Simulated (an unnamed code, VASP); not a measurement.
# CdF2 in two plane-wave programs, part 2 of 2

Aim: how closely do two programs agree when they are given the same cell, functional and k mesh? The cell is taken from a series of runs on this material, whose earlier steps may have relaxed, scaled, displaced or heated it; both programs get it as it stands.

VASP 6.6.1 and the unnamed code.

So far. Step 2 (VASP: single point, HSE06): The k-mesh is coarse for exact exchange; levels may shift by about 0.1 eV on a finer one.

## 3. The unnamed code: single point, HSE06

Level of this step: the unnamed code beside VASP: Kohn-Sham DFT, plane waves, HSE06 (unnamed code).

The unnamed code runs on its PAW soft_1 files.

The same cell, functional and mesh now go to the unnamed code, which takes its cutoff from its data sets.

Input file input.yaml:

```yaml
crystal:
  lattice:
    - [0.0, 2.7406540682, 2.7406540682]
    - [2.7406540682, 0.0, 2.7406540682]
    - [2.7406540682, 2.7406540682, 0.0]
  atoms:
    - { symbol: Cd, position: [0.0, 0.0, 0.0] }
    - { symbol: F, position: [0.25, 0.25, 0.25] }
    - { symbol: F, position: [0.75, 0.75, 0.75] }
kpoints:
  mp_grid: { grid: [4, 4, 4] }
  band_path:
    path:
      - [0.0, 0.0, 0.0]
      - [0.5, 0.0, 0.5]
      - [0.625, 0.25, 0.625]
      - [0.375, 0.375, 0.75]
      - [0.5, 0.5, 0.5]
      - [0.5, 0.25, 0.75]
    npoints: 1
hamiltonian:
  xc: hse06
  pseudopotentials: { kind: paw, paw: { folder: soft_1 } }
scf:
  occupations: { method: fixed }
  n_extra_bands: 5
output:
  eigenvalues: true
```

The run is started by

```bash
dft run input.yaml --threads 24 --pin off --max-ram 82944MiB --backend cuda --events-out ev --progress --plain --runs-dir out --devices 1 --max-vram 78GiB
```

Numbers of over 12 decimals in the logs are rounded to 6 here.

The log of the run:

```text
scf.n_extra_bands = 5 over 17 filled bands (N_el = 34.0): the run solves 22 bands
GPUs: using 1 of 1 available (devices: 1).
Engine: dft, aarch64-unknown-linux-gnu
Pseudopotentials: kind: paw
Pseudopotential: Cd, paw, valence charge 20, recommended cutoff 420 eV (normal), soft_1/Cd.paw
Pseudopotential: F, paw, valence charge 7, recommended cutoff 420 eV (normal), soft_1/F.paw
Functional definition: HSE06
  parameter a = 0.25
  parameter omega = 0.11/bohr
  exchange = pbe_x - a*pbe_x_sr(omega) + a*exact_x_sr(omega)
  correlation = pbe_c
davidson cushion auto → on  (no smearing: the cushion is to keep the highest requested band from converging to the state above it; pin scf.eigensolver.cushion to override)
device memory: the entry about to start is reckoned to put 2.0 GiB on a device that reports 182.5 GiB free (of which the cap on the GPU budget leaves the run 78.0 GiB)
GPU FFT provider: cuFFT
GPU libraries: cuBLAS 13.8.1, cuFFT 12.4.0, cuSOLVER 12.3.2
GPU matrix products: emulated (plane waves: as basis.precision tells), large ones in fixed point in workspaces of 1.00 GiB
Crystal: 3 atoms, lattice volume = 41.171 Å³
Basis set: ecut = 420 eV, 821 PW (Γ)
Bands: 22, of which v1, the nominal top of the filled ones, is band 17 counted from 1 (16 counted from 0)
Symmetry: 48 space group operations
Space group: Fm-3m (ITA 225), of the structure as read, at distance tolerance 3.5e-5 Å
k-points: 8 of 64
Non-local potential: Cd, projectors of the file, l = 0: 3, l = 1: 2, l = 2: 2, l = 3: 1
Non-local potential: F, projectors of the file, l = 0: 2, l = 1: 2, l = 2: 1
PAW form: soft (Blöchl's): semilocal exchange-correlation on the pseudo side does not see the compensation charge
PAW frozen core: Cd, regenerated for the run's functional, and the local potential with it (the file was generated under x = pbe(κ = 0.804, μ = 0.219515), c = pbe(β = 0.066725))
PAW frozen core: F, regenerated for the run's functional, and the local potential with it (the file was generated under x = pbe(κ = 0.804, μ = 0.219515), c = pbe(β = 0.066725))
PAW one-centre angular grid: Cd, 590 points (default); XC on 64 Gauss nodes
PAW one-centre angular grid: F, 110 points (default); XC on 64 Gauss nodes
Initial density: superposition of atomic densities (chi_scale 0.1, normalization cell, long waves kept (reshape's long-wave potential 0.01 eV rms))
Initial wavefunctions: pseudopotential atomic-orbital guess
GPU buffer pool allocated for 19683 grid points (all kernels)
GPU transforms: local potential and band sums: pruned to the plane-wave sphere, on 25×25×25
Functional: x = pbe(κ = 0.804, μ = 0.219515), c = pbe(β = 0.066725), warm-up for x = pbe(κ = 0.804, μ = 0.219515) + 0.25 (exact − pbe) at short range (hse, ω = 0.207870 Å⁻¹), c = pbe(β = 0.066725); HSE06 as pw.x's `hse` composes it (authors' and Libxc's form: `xc: wpbeh`)
SCF iter   1: F=—  HF=-9877.503504 eV  |F-HF|=—  |Δ(HF+E_count)|=         —  Δρ=2.13e-1  dr2=1.62e1  ethr=1.00e-1  ⟨swp⟩=5.5  Hψ=624  notcnv=0
preconditioner: auto → none  [insulator: Δε(μ)=2.650 eV  Ē_g=17.906 eV  n_scr=14 (ndim 8)  ℏωp=29.5 eV  f_vac=0.103]
SCF iter   2: F=—  HF=-9873.767999 eV  |F-HF|=—  |Δ(HF+E_count)|=    3.74e0  Δρ=1.41e-1  dr2=5.10e0  ethr=4.77e-2  ⟨swp⟩=3.1  Hψ=517  notcnv=0
iter 3 solved again at ethr=2.46e-4 eV; its pass at ethr=1.50e-2 eV (dr2=8.37e-2 eV) is discarded
SCF iter   3: F=—  HF=-9872.235412 eV  |F-HF|=—  |Δ(HF+E_count)|=    1.53e0  Δρ=2.12e-2  dr2=8.74e-2  ethr=2.46e-4  ⟨swp⟩=3.1  Hψ=863  notcnv=0
SCF iter   4: F=—  HF=-9872.242827 eV  |F-HF|=—  |Δ(HF+E_count)|=   7.41e-3  Δρ=6.37e-3  dr2=5.49e-3  ethr=2.46e-4  ⟨swp⟩=2.9  Hψ=399  notcnv=0
SCF iter   5: F=-9872.246582 eV  HF=-9872.246714 eV  |F-HF|=1.33e-4  |Δ(HF+E_count)|=   3.89e-3  Δρ=1.06e-3  dr2=3.07e-4  ethr=1.62e-5  ⟨swp⟩=3.0  Hψ=514  notcnv=0
SCF 1 stopped early in 5 iterations: F = -9872.246582 eV  dr2 = 3.07e-4
  greatest PAW one-centre occupation: 1.000 electrons in one spin orbital (limit 2), on the Cd atom at site 0 (counted from 0), in its partial waves of l = 1
device memory: the entry about to start is reckoned to put 2.7 GiB on a device that reports 182.4 GiB free (of which the cap on the GPU budget leaves the run 78.0 GiB)
GPU FFT provider: cuFFT
GPU libraries: cuBLAS 13.8.1, cuFFT 12.4.0, cuSOLVER 12.3.2
GPU matrix products: emulated (plane waves: as basis.precision tells), large ones in fixed point in workspaces of 1.00 GiB
Initial density: handed on by an earlier stage of this run
Initial wavefunctions: those handed on with the density
GPU buffer pool allocated for 19683 grid points (all kernels)
GPU transforms: local potential and band sums: pruned to the plane-wave sphere, on 25×25×25
Functional: x = pbe(κ = 0.804, μ = 0.219515) + 0.25 (exact − pbe) at short range (hse, ω = 0.207870 Å⁻¹), c = pbe(β = 0.066725); HSE06 as pw.x's `hse` composes it (authors' and Libxc's form: `xc: wpbeh`)
Exchange kernel: α = 0.2500, screened, ω = 0.2079 Å⁻¹, Wigner–Seitz truncation, v(0) = 1022.0563 eV·Å³, q-mesh 4×4×4, nearest image of the exchange supercell L = 15.50 Å, pair-density grid 18×18×18, without the augmentation charges, whose exchange is taken in its separable form by FFT convolution over the k-point mesh (sized by the pseudopotential files, 24×24×24 at the most), smooth part of the exact exchange by density-matrix convolution in up to 833.1 MiB of GPU memory as planned if the GPU has room (build and FFT work areas not counted)
Frozen-core exchange: fock
SCF iter   1: F=—  HF=-9875.649732 eV  |F-HF|=—  |Δ(HF+E_count)|=         —  Δρ=1.33e-2  dr2=7.38e-2  ethr=9.04e-6  ⟨swp⟩=4.8  Hψ=717  notcnv=0
preconditioner: auto → none  [insulator: Δε(μ)=5.120 eV  Ē_g=20.010 eV  n_scr=14 (ndim 8)  ℏωp=29.5 eV  f_vac=0.148]
SCF iter   2: F=—  HF=-9875.629125 eV  |F-HF|=—  |Δ(HF+E_count)|=   2.06e-2  Δρ=4.20e-3  dr2=3.95e-3  ethr=9.04e-6  ⟨swp⟩=4.0  Hψ=629  notcnv=0
SCF iter   3: F=—  HF=-9875.641390 eV  |F-HF|=—  |Δ(HF+E_count)|=   1.23e-2  Δρ=1.96e-3  dr2=1.52e-3  ethr=6.70e-6  ⟨swp⟩=3.1  Hψ=441  notcnv=0
SCF iter   4: F=—  HF=-9875.640965 eV  |F-HF|=—  |Δ(HF+E_count)|=   4.24e-4  Δρ=2.97e-4  dr2=5.49e-5  ethr=4.19e-6  ⟨swp⟩=2.4  Hψ=397  notcnv=0
SCF iter   5: F=—  HF=-9875.641124 eV  |F-HF|=—  |Δ(HF+E_count)|=   1.58e-4  Δρ=2.72e-4  dr2=1.86e-5  ethr=8.62e-8  ⟨swp⟩=3.4  Hψ=543  notcnv=0
SCF iter   6: F=-9875.641118 eV  HF=-9875.641118 eV  |F-HF|=2.45e-7  |Δ(HF+E_count)|=   5.74e-6  Δρ=2.86e-5  dr2=2.16e-6  ethr=4.92e-8  ⟨swp⟩=3.0  Hψ=477  notcnv=0
SCF 2 stopped early in 6 iterations: F = -9875.641118 eV  dr2 = 2.16e-6
  greatest PAW one-centre occupation: 1.001 electrons in one spin orbital (limit 2), on the Cd atom at site 0 (counted from 0), in its partial waves of l = 1
hybrid outer 1: dexx = +1.454e-2 eV, tail = 4.17e-5 eV
GPU FFT provider: cuFFT
GPU libraries: cuBLAS 13.8.1, cuFFT 12.4.0, cuSOLVER 12.3.2
GPU matrix products: emulated (plane waves: as basis.precision tells), large ones in fixed point in workspaces of 1.00 GiB
GPU buffer pool allocated for 19683 grid points (all kernels)
GPU transforms: local potential and band sums: pruned to the plane-wave sphere, on 25×25×25
Exchange kernel: α = 0.2500, screened, ω = 0.2079 Å⁻¹, Wigner–Seitz truncation, v(0) = 1022.0563 eV·Å³, q-mesh 4×4×4, nearest image of the exchange supercell L = 15.50 Å, pair-density grid 18×18×18, without the augmentation charges, whose exchange is taken in its separable form by FFT convolution over the k-point mesh (sized by the pseudopotential files, 24×24×24 at the most), smooth part of the exact exchange by density-matrix convolution in up to 833.1 MiB of GPU memory as planned if the GPU has room (build and FFT work areas not counted)
Frozen-core exchange: fock
SCF iter   1: F=—  HF=-9875.641347 eV  |F-HF|=—  |Δ(HF+E_count)|=         —  Δρ=7.51e-5  dr2=7.36e-7  ethr=6.13e-7  ⟨swp⟩=2.9  Hψ=417  notcnv=0
preconditioner: auto → none  [insulator: Δε(μ)=4.998 eV  Ē_g=19.931 eV  n_scr=14 (ndim 8)  ℏωp=29.5 eV  f_vac=0.160]
SCF iter   2: F=—  HF=-9875.641347 eV  |F-HF|=—  |Δ(HF+E_count)|=   1.60e-7  Δρ=3.56e-5  dr2=3.34e-7  ethr=1.79e-9  ⟨swp⟩=4.0  Hψ=584  notcnv=0
SCF iter   3: F=—  HF=-9875.641348 eV  |F-HF|=—  |Δ(HF+E_count)|=   9.09e-8  Δρ=2.62e-5  dr2=1.61e-7  ethr=6.06e-10  ⟨swp⟩=3.1  Hψ=517  notcnv=0
SCF iter   4: F=-9875.641348 eV  HF=-9875.641348 eV  |F-HF|=2.50e-8  |Δ(HF+E_count)|=   4.35e-8  Δρ=1.10e-5  dr2=4.10e-8  ethr=4.33e-10  ⟨swp⟩=2.0  Hψ=392  notcnv=0
SCF 3 converged in 4 iterations: F = -9875.641348 eV  dr2 = 4.10e-8
hybrid outer 2: dexx = +3.628e-7 eV, tail = 1.12e-7 eV, Δε = 4.53e-3 eV (about 2.86e-4 eV left of the loop's levels)
device memory: the entry about to start is reckoned to put 0.3 GiB on a device that reports 174.8 GiB free (of which the cap on the GPU budget leaves the run 78.0 GiB)
NSCF: frozen V_eff on 6 k-points
hybrid SCF converged: 2 outer / 10 inner (+5 warm-up), last move |dexx| = 3.63e-7 eV, tail = 1.12e-7 eV
Stability not checked: this state was not tested for a lower state beside it, because the functional holds exact exchange (a hybrid, or Hartree-Fock), whose exchange loop this test does not read (fock_operator; see scf.lower_state_search)
Free energy (F): -9875.641348 eV
Frozen-core exchange: fock
Harris-Foulkes:  -9875.641348 eV  (|F-HF|=2.50e-8)
Internal energy: -9875.641348 eV  (E = F + TS)
E sigma→0 (E₀):  -9875.641348 eV
Fermi energy:    4.142695 eV
--- Per-component energies (eV) ---
  E_band       = -595.509795
  E_kinetic    = 838.516736
  E_local      = -4374.731087  (includes V_loc(G=0)·N_el)
  E_nonlocal   = 295.315101
  E_hartree    = 1922.042207
  E_xc         = -247.036981
  E_vxc        = -310.429493  (∫ρ·V_xc dr)
  E_exx        = -141.740393  (= α·E_x^exact, valence–valence)
  E_paw        = -4438.072533  (= ΣΔE_a)
  E_vpaw       = -604.795631  (= ΣTr[D̂ρ^β])
  E_aug_tail   = 0.001940  (compensation charges beyond the density's cutoff)
  E_ewald      = -3729.273931
  E_core_change = -0.662407  (= ΣΔE_core)
  E_smearing   = -0.000000  (= −TS)
  E_closure    = -0.000000  (closes the sum)
  Σ components = -9875.641348   (vs F -9875.641348, Δ=0.00e0)
--- Band table (eV; the first three rows and the last of 8) ---
  k-point 0: bands = [... 13 lower, 3.2542, 3.4976, 3.4976, 3.4976, 9.1405, 18.8431, 18.8431, 18.8431, ... 1 higher]
  k-point 1: bands = [... 13 lower, 2.8271, 3.0252, 3.6058, 3.6058, 10.9371, 16.9177, 19.6705, 19.6705, ... 1 higher]
  k-point 2: bands = [... 13 lower, 2.4018, 2.4018, 3.6601, 3.6601, 13.2439, 15.1930, 20.6667, 20.6667, ... 1 higher]
  k-point 7: bands = [... 13 lower, 2.6535, 2.6535, 3.6090, 4.1427, 14.2067, 17.5213, 17.7802, 17.7802, ... 1 higher]
```

Run time: 2.4 s. Hardware: 1 × NVIDIA GB200 (shared by up to 2 runs) with 24 threads of Arm Neoverse V2, shared host; peak memory 1.2 GiB.

## 4. Differences

Known differences besides the potentials themselves: exact exchange at q = 0 is treated differently, which shows on coarse meshes; VASP keeps PBE cores, the unnamed code makes them for the functional; fixed occupations in the unnamed code, narrow Gaussian smearing in VASP; the data sets hold 34 valence electrons in the unnamed code (on its PAW soft_1 files) and 26 in VASP; the cutoff is 420 eV in the unnamed code and 520 eV in VASP; VASP takes a coarser grid for exact exchange (PRECFOCK = Fast). Total energies have different zeros and are not compared.

Compared:

```csv
quantity,unnamed code,VASP,difference
gap on the k mesh (eV),4.998,4.960,+0.038
```

A gap on the mesh is an upper bound, since the band edges may lie between its points.

## 5. Results

```yaml
difference_in_gap_on_the_k_mesh_single_point_hse06: 0.038 eV
```

In words: The difference in gap on the k mesh is 0.038 eV (single point, HSE06), within the 0.08 eV picked in this series as the mark of a large difference. The data sets hold unlike numbers of valence electrons (34 in the unnamed code and 26 in VASP), so part of the differences may come from the potentials. How closely two codes agree says nothing of how well the functional describes the real material.

[Lines on the potential files, build, host, timing and source positions are cut from VASP's logs without a mark.]

[Logs are printed without paths, hosts, clocks, repeated set-up lines and the standing remarks that a program may print on its own settings, such as how far it seeks lower states.]

[Hosts, paths, dates, database ids (printed as entryN), source tags and the programs' standing remarks are cut or masked in the printed files.]

[VASP runs that did not converge can be left out without a line of their own.]
